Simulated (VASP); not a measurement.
# Rb2NiO2 (I4/mmm) in VASP: electric field gradients with PBEsol+U

Aim: the electric field gradients of Rb2NiO2 with PBEsol+U.

Everything below comes from runs of VASP 6.6.1. Logs are shortened: lines on timing, memory, paths and dates and some standing lists are left out, and cuts for length are marked.

**1. The cell of the first run**

The structure is tetragonal, space group I4/mmm (No. 139). Conventional cell: a = 4.166 Å, b = 4.166 Å, c = 13.146 Å, α = 90.00°, β = 90.00°, γ = 90.00°. Within 3.8 Å of Rb (site symmetry 4mm) lie 5 O at 2.89 to 2.96 Å and 4 Ni at 3.56 Å. Within 2.2 Å of Ni (site symmetry 4/mmm) lie 2 O at 1.69 Å. O (site symmetry 4mm) has 1 Ni at 1.69 Å within 2.2 Å.

**2. Electric field gradients, PBEsol+U, collinear spin, ferromagnetic start**

Input file INCAR:

```
SYSTEM = Rb2NiO2
PREC = Accurate ; ENCUT = 520
EDIFF = 1E-8 ; ISMEAR = -1
SIGMA = 0.02 ; LREAL = .False.
LASPH = .True. ; NELM = 150
ALGO = Normal ; ISIF = 2
LWAVE = .False. ; LCHARG = .False.
ISPIN = 2 ; MAGMOM = 0 0 0 0 1.3 1.3 0 0 0 0
LORBIT = 11 ; LMAXMIX = 4
LDAU = .True. ; LDAUTYPE = 2
LDAUL = -1 2 -1 ; LDAUU = 0 4 0
LDAUJ = 0 0 0 ; LDAUPRINT = 1
GGA = PS ; LEFG = .True.
NBANDS = 55 ; KPAR = 4
```

Input file KPOINTS:

```
regular mesh
0
Gamma
  3 6 6
  0 0 0
```

Input file POSCAR:

```
Rb2NiO2
1.0
    0.0000000000     -8.3320000000      0.0000000000
    4.1660000000      0.0000000000      0.0000000000
   -2.0830000000      2.0830000000      6.5730000000
Rb Ni O
4 2 4
Direct
    0.3261515514      0.6523018188      0.3046036375
    0.8261515514      0.6523018188      0.3046036375
    0.1738484486      0.3476981812      0.6953963625
    0.6738484486      0.3476981812      0.6953963625
    0.0000000000      0.0000000000      0.0000000000
    0.5000000000      0.0000000000      0.0000000000
    0.4358971785      0.8717972961      0.7435945923
    0.9358971785      0.8717972961      0.7435945923
    0.0641028215      0.1282027039      0.2564054077
    0.5641028215      0.1282027039      0.2564054077
```

Potentials or basis: VASP PAW PBE potentials, release 64 (Rb_sv, Ni, O).

Started as:

```bash
> cat potpaw_PBE.64/Rb_sv/POTCAR potpaw_PBE.64/Ni/POTCAR potpaw_PBE.64/O/POTCAR > POTCAR
> mpirun -np 4 vasp_std > vasp.out
```

OUTCAR:

```text
SYSTEM = Rb2NiO2
   PREC = Accurate
   ENCUT = 520
   EDIFF = 1E-8
   ISMEAR = -1
   LREAL = .False.
   LASPH = .True.
   NELM = 150
   ISIF = 2
   ISPIN = 2
   LORBIT = 11
   GGA = PS

 ion  position               nearest neighbor table
   1  0.326  0.652  0.305-   7 2.89   9 2.96   9 2.96  10 2.96  10 2.96   6 3.56   6 3.56   5 3.56
                             5 3.56   4 3.91   4 3.91   3 3.91   3 3.91   3 4.00   2 4.17   2 4.17
   2  0.826  0.652  0.305-   8 2.89  10 2.96  10 2.96   9 2.96   9 2.96   5 3.56   5 3.56   6 3.56
                             6 3.56   3 3.91   3 3.91   4 3.91   4 3.91   4 4.00   1 4.17   1 4.17
   3  0.174  0.348  0.695-   9 2.89   7 2.96   7 2.96   8 2.96   8 2.96   5 3.56   5 3.56   6 3.56
                             6 3.56   2 3.91   2 3.91   1 3.91   1 3.91   1 4.00   4 4.17   4 4.17
   4  0.674  0.348  0.695-  10 2.89   8 2.96   8 2.96   7 2.96   7 2.96   6 3.56   6 3.56   5 3.56
                             5 3.56   1 3.91   1 3.91   2 3.91   2 3.91   2 4.00   3 4.17   3 4.17
   5  0.000  0.000  0.000-   8 1.69   9 1.69   2 3.56   3 3.56   2 3.56   3 3.56   4 3.56   1 3.56
                             1 3.56   4 3.56
   6  0.500  0.000  0.000-   7 1.69  10 1.69   1 3.56   4 3.56   1 3.56   4 3.56   2 3.56   3 3.56
                             3 3.56   2 3.56
   7  0.436  0.872  0.744-   6 1.69   1 2.89   3 2.96   3 2.96   4 2.96   4 2.96
   8  0.936  0.872  0.744-   5 1.69   2 2.89   4 2.96   4 2.96   3 2.96   3 2.96
   9  0.064  0.128  0.256-   5 1.69   3 2.89   1 2.96   1 2.96   2 2.96   2 2.96
  10  0.564  0.128  0.256-   6 1.69   4 2.89   2 2.96   2 2.96   1 2.96   1 2.96

  LATTYP: Found a base centered monoclinic cell.
 ALAT       =    13.7903180529
 B/A-ratio  =     0.3020960056
 C/A-ratio  =     0.6041920112
 COS(beta)  =    -0.3020960056

  Lattice vectors:

 A1 = (   2.0830000000,   2.0830000000,   6.5730000000)
 A2 = (  -2.0830000000,   2.0830000000,   6.5730000000)
 A3 = (   0.0000000000,  -8.3320000000,   0.0000000000)

Analysis of symmetry for initial positions (statically):
=====================================================================
 Subroutine PRICEL returns following result:

  LATTYP: Found a body centered tetragonal cell.
 ALAT       =     4.1660000000
 C/A-ratio  =     3.1555448872
[... 12 lines left out ...]
 Subroutine GETGRP returns: Found  4 space group operations
 (whereof  4 operations were pure point group operations)
 out of a pool of  4 trial point group operations.

The static configuration has the point symmetry C_2h.

Analysis of symmetry for dynamics (positions and initial velocities):
=====================================================================
 Subroutine PRICEL returns following result:

  LATTYP: Found a body centered tetragonal cell.
 ALAT       =     4.1660000000
 C/A-ratio  =     3.1555448872
[... 12 lines left out ...]
 Subroutine GETGRP returns: Found  4 space group operations
 (whereof  4 operations were pure point group operations)
 out of a pool of  4 trial point group operations.

The dynamic configuration has the point symmetry C_2h.

Analysis of structural, dynamic, and magnetic symmetry:
=====================================================================
 Subroutine PRICEL returns following result:

  LATTYP: Found a body centered tetragonal cell.
 ALAT       =     4.1660000000
 C/A-ratio  =     3.1555448872
[... 12 lines left out ...]
 Subroutine GETGRP returns: Found  4 space group operations
 (whereof  4 operations were pure point group operations)
 out of a pool of  4 trial point group operations.

The overall configuration has the point symmetry C_2h.

 Subroutine INISYM returns: Found  4 space group operations
 (whereof  4 operations are pure point group operations),
 and found     2 'primitive' translations

----------------------------------------------------------------------------------------

                                     Primitive cell

  volume of cell :     114.0781

  direct lattice vectors                    reciprocal lattice vectors
    -2.083000000 -2.083000000 -6.573000000     0.000000000 -0.240038406 -0.076068766
     2.083000000  2.083000000 -6.573000000     0.240038406  0.000000000 -0.076068766
     2.083000000 -2.083000000  6.573000000     0.240038406 -0.240038406  0.000000000

  length of vectors
[... 236 lines left out ...]
      1     -25.2749      1.00000
      2     -25.2122      1.00000
      3     -25.1981      1.00000
      4     -25.1806      1.00000
      5     -16.6320      1.00000
      6     -16.5740      1.00000
[... 2633 lines left out ...]
     51       7.3177      0.00000
     52       7.7114      0.00000

 [... further k-points ...]

 [bands above 52 left out]

------------------------ aborting loop because EDIFF is reached ----------------------------------------

  FORCE on cell =-STRESS in cart. coord.  units (eV):
  Direction    XX          YY          ZZ          XY          YZ          ZX
  --------------------------------------------------------------------------------------
  -------------------------------------------------------------------------------------
  Total       -1.2053441     -1.2053435     -3.7325417      0.0000000     -0.0000851      0.0000000
  in kB       -8.4642691     -8.4642652    -26.2109702      0.0000000     -0.0005979      0.0000000
  external PRESSURE =     -14.3798348 kB  Pullay stress =       0.0000000 kB

 VOLUME and BASIS-vectors are now :
 -----------------------------------------------------------------------------
  energy-cutoff  :      520.00
  volume of cell :      228.16
      direct lattice vectors                 reciprocal lattice vectors
     0.000000000 -8.332000000  0.000000000     0.000000000 -0.120019203  0.038034383
     4.166000000  0.000000000  0.000000000     0.240038406  0.000000000  0.076068766
    -2.083000000  2.083000000  6.573000000     0.000000000  0.000000000  0.152137532

 POSITION                                       TOTAL-FORCE (eV/Angst)
 -----------------------------------------------------------------------------------
      2.08300     -2.08301      2.00216        -0.000000     -0.000001      0.028132
      2.08300     -6.24901      2.00216        -0.000000     -0.000001      0.028132
     -0.00000      0.00001      4.57084         0.000000      0.000001     -0.028132
     -0.00000     -4.16599      4.57084         0.000000      0.000001     -0.028132
      0.00000      0.00000      0.00000         0.000000     -0.000000     -0.000000
      0.00000     -4.16600      0.00000        -0.000000     -0.000000     -0.000000
      2.08300     -2.08299      4.88765        -0.000000      0.000100      0.346242
      2.08300     -6.24899      4.88765        -0.000000      0.000100      0.346242
      0.00000     -0.00001      1.68535         0.000000     -0.000100     -0.346242
      0.00000     -4.16601      1.68535         0.000000     -0.000100     -0.346242
 -----------------------------------------------------------------------------------
    total drift:                                0.000000      0.000000      0.000000

  FREE ENERGIE OF THE ION-ELECTRON SYSTEM (eV)
  ---------------------------------------------------
  free  energy   TOTEN  =       -44.7202822253 eV

  energy  without entropy=      -44.7202822253  energy(sigma->0) =      -44.72028223

 Electric field gradients (V/A^2)
---------------------------------------------------------------------
 ion       V_xx      V_yy      V_zz      V_xy      V_xz      V_yz
---------------------------------------------------------------------
   1     -15.744   -15.744    31.488     0.000     0.000    -0.001
   2     -15.744   -15.744    31.488     0.000     0.000    -0.001
   3     -15.744   -15.744    31.488     0.000     0.000    -0.001
   4     -15.744   -15.744    31.488     0.000     0.000    -0.001
   5       0.693     0.693    -1.387    -0.000     0.000    -0.001
   6       0.693     0.693    -1.387    -0.000     0.000    -0.001
   7       5.855     5.855   -11.710    -0.001    -0.001     0.001
   8       5.855     5.855   -11.710    -0.001    -0.001     0.001
   9       5.855     5.855   -11.710    -0.001    -0.001     0.001
  10       5.855     5.855   -11.710    -0.001    -0.001     0.001
---------------------------------------------------------------------

 Electric field gradients after diagonalization (V/A^2)
 (convention: |V_zz| > |V_xx| > |V_yy|)
----------------------------------------------------------------------
 ion       V_xx      V_yy      V_zz     asymmetry (V_yy - V_xx)/ V_zz
----------------------------------------------------------------------
   1     -15.744   -15.744    31.488       0.000
   2     -15.744   -15.744    31.488       0.000
   3     -15.744   -15.744    31.488       0.000
   4     -15.744   -15.744    31.488       0.000
   5       0.694     0.693    -1.387       0.000
   6       0.694     0.693    -1.387       0.000
   7       5.856     5.854   -11.710       0.000
   8       5.856     5.854   -11.710       0.000
   9       5.856     5.854   -11.710       0.000
  10       5.856     5.854   -11.710       0.000
----------------------------------------------------------------------

           NMR quadrupolar parameters

 Cq : quadrupolar parameter    Cq=e*Q*V_zz/h
 eta: asymmetry parameters     (V_yy - V_xx)/ V_zz
 Q  : nuclear electric quadrupole moment in mb (millibarn)
----------------------------------------------------------------------
 ion       Cq(MHz)       eta       Q (mb)
----------------------------------------------------------------------
   1       0.076       0.000       1.000
   2       0.076       0.000       1.000
   3       0.076       0.000       1.000
   4       0.076       0.000       1.000
   5      -0.003       0.000       1.000
   6      -0.003       0.000       1.000
   7      -0.028       0.000       1.000
   8      -0.028       0.000       1.000
   9      -0.028       0.000       1.000
  10      -0.028       0.000       1.000
----------------------------------------------------------------------

 total charge

# of ion       s       p       d       tot
------------------------------------------
    1        1.940   5.347   0.032   7.319
    2        1.940   5.347   0.032   7.319
    3        1.940   5.347   0.032   7.319
    4        1.940   5.347   0.032   7.319
    5        0.626   0.634   8.300   9.560
    6        0.626   0.634   8.300   9.560
    7        1.562   3.368   0.000   4.930
    8        1.562   3.368   0.000   4.930
    9        1.562   3.368   0.000   4.930
   10        1.562   3.368   0.000   4.930
--------------------------------------------------
tot         15.261  36.130  16.728  68.118

 magnetization (x)

# of ion       s       p       d       tot
------------------------------------------
    1       -0.000   0.001   0.001   0.002
    2       -0.000   0.001   0.001   0.002
    3       -0.000   0.001   0.001   0.002
    4       -0.000   0.001   0.001   0.002
    5       -0.006  -0.010   1.393   1.377
    6       -0.006  -0.010   1.393   1.377
    7        0.003   0.263   0.000   0.266
    8        0.003   0.263   0.000   0.266
    9        0.003   0.263   0.000   0.266
   10        0.003   0.263   0.000   0.266
--------------------------------------------------
tot          0.000   1.036   2.789   3.825
```

It took 3.5 min on 4 MPI ranks of Intel Xeon 6975P-C (Granite Rapids), shared host; peak memory 0.81 GiB.

What came out:

- Free energy: -44.7203 eV
- Pressure: -1.4 GPa
- Largest force: 0.346 eV/Å
- Band gap on the k mesh: 2.07 eV
- Net moment: 4.00 μB per cell
- Site moments: Rb +0.00; Ni +1.38; O +0.27 μB
- Valence electrons inside the program's atomic spheres: Rb 7.32; Ni 9.56; O 4.93

Forces on the atoms (eV/Å):
```
Rb   0.000  0.000  0.028
Rb   0.000  0.000  0.028
Rb   0.000  0.000 -0.028
Rb   0.000  0.000 -0.028
Ni   0.000  0.000  0.000
Ni   0.000  0.000  0.000
O    0.000  0.000  0.346
O    0.000  0.000  0.346
O    0.000  0.000 -0.346
O    0.000  0.000 -0.346
```

Electric field gradients, principal values (V/Å²):
```
atom    least   middle  greatest (by size)
1 Rb  -15.744  -15.744              31.488
2 Rb  -15.744  -15.744              31.488
3 Rb  -15.744  -15.744              31.488
4 Rb  -15.744  -15.744              31.488
5 Ni    0.693    0.694              -1.387
6 Ni    0.693    0.694              -1.387
 7 O    5.854    5.856             -11.710
 8 O    5.854    5.856             -11.710
 9 O    5.854    5.856             -11.710
10 O    5.854    5.856             -11.710
```

Eigenvalues of the final occupation matrices:
```tsv
site	spin	trace	eigenvalues
site 5 d	1	4.86	0.94 0.96 0.96 1.01 1.01
site 5 d	2	3.47	0.34 0.34 0.90 0.95 0.95
site 6 d	1	4.86	0.94 0.96 0.96 1.01 1.01
site 6 d	2	3.47	0.34 0.34 0.90 0.95 0.95
```

Caveat: without QUAD_EFG the Cq values of the log hold for a quadrupole moment of 1 mb, not for the nuclei; the PAW data sets were made with another functional, which shifts forces and pressure a little.
